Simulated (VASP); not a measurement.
Input of a VASP 6.6.1 run:

File INCAR:

```
SYSTEM = Ga2Au2O3
PREC = Accurate ; ENCUT = 520
EDIFF = 1E-6 ; ISMEAR = 0
SIGMA = 0.05 ; LREAL = .FALSE.
LASPH = .TRUE. ; NELM = 100
ALGO = Normal ; ISIF = 2
LWAVE = .FALSE. ; LCHARG = .TRUE.
GGA = PE ; LELF = .TRUE.
LVHAR = .TRUE. ; NBANDS = 42
```

File KPOINTS:

```
Automatic mesh
0
G
  5 5 2
  0 0 0
```

File POSCAR:

```
Ga2Au2O3
1.0
    3.0488237397      0.0000000000      0.0000000000
   -1.5244118699      2.6403588102      0.0000000000
    0.0000000000      0.0000000000     12.4356072851
Ga Au O
2 2 3
Direct
   -0.0000000067      1.0000000719      0.9791844275
    1.0000000786      1.0000000719      0.5451890563
    0.3333332942      0.6666665883      0.2407301816
    0.6666667845      0.3333334835      0.7167663626
    0.3333332942      0.6666665883      0.0594131821
    0.3333332942      0.6666665883      0.4811117674
    0.6666667845      0.3333334835      0.8972029869
```

Potentials or basis: VASP PAW PBE potentials, release 64 (Ga_d, Au, O).

The run is started by

```console
$ cat potpaw_PBE.64/Ga_d/POTCAR potpaw_PBE.64/Au/POTCAR potpaw_PBE.64/O/POTCAR > POTCAR
$ mpirun -np 1 vasp_std > vasp.out
```

Q: Estimate the largest force.

A: 0.048 eV/Å.

Q: Estimate the band gap on the k mesh.

A: None (metal or under the smearing width).

Q: Estimate the pressure.

A: -3.2 GPa.

Stress tensor (GPa, compression positive):
```
-4.32  0.00  0.00
 0.00 -4.32  0.00
 0.00  0.00 -0.85
```

Caveat: the k mesh is coarse (spacing up to 0.48 Å⁻¹), so the values aren't converged. The run has no spin-orbit coupling, so splittings on Au are missing.

Cost: the PBE single point behind this (7 atoms in its input) took 55 s on one MPI rank of Intel Xeon Platinum 8259CL (Skylake/Cascade Lake). The host was shared, so the time is rough.
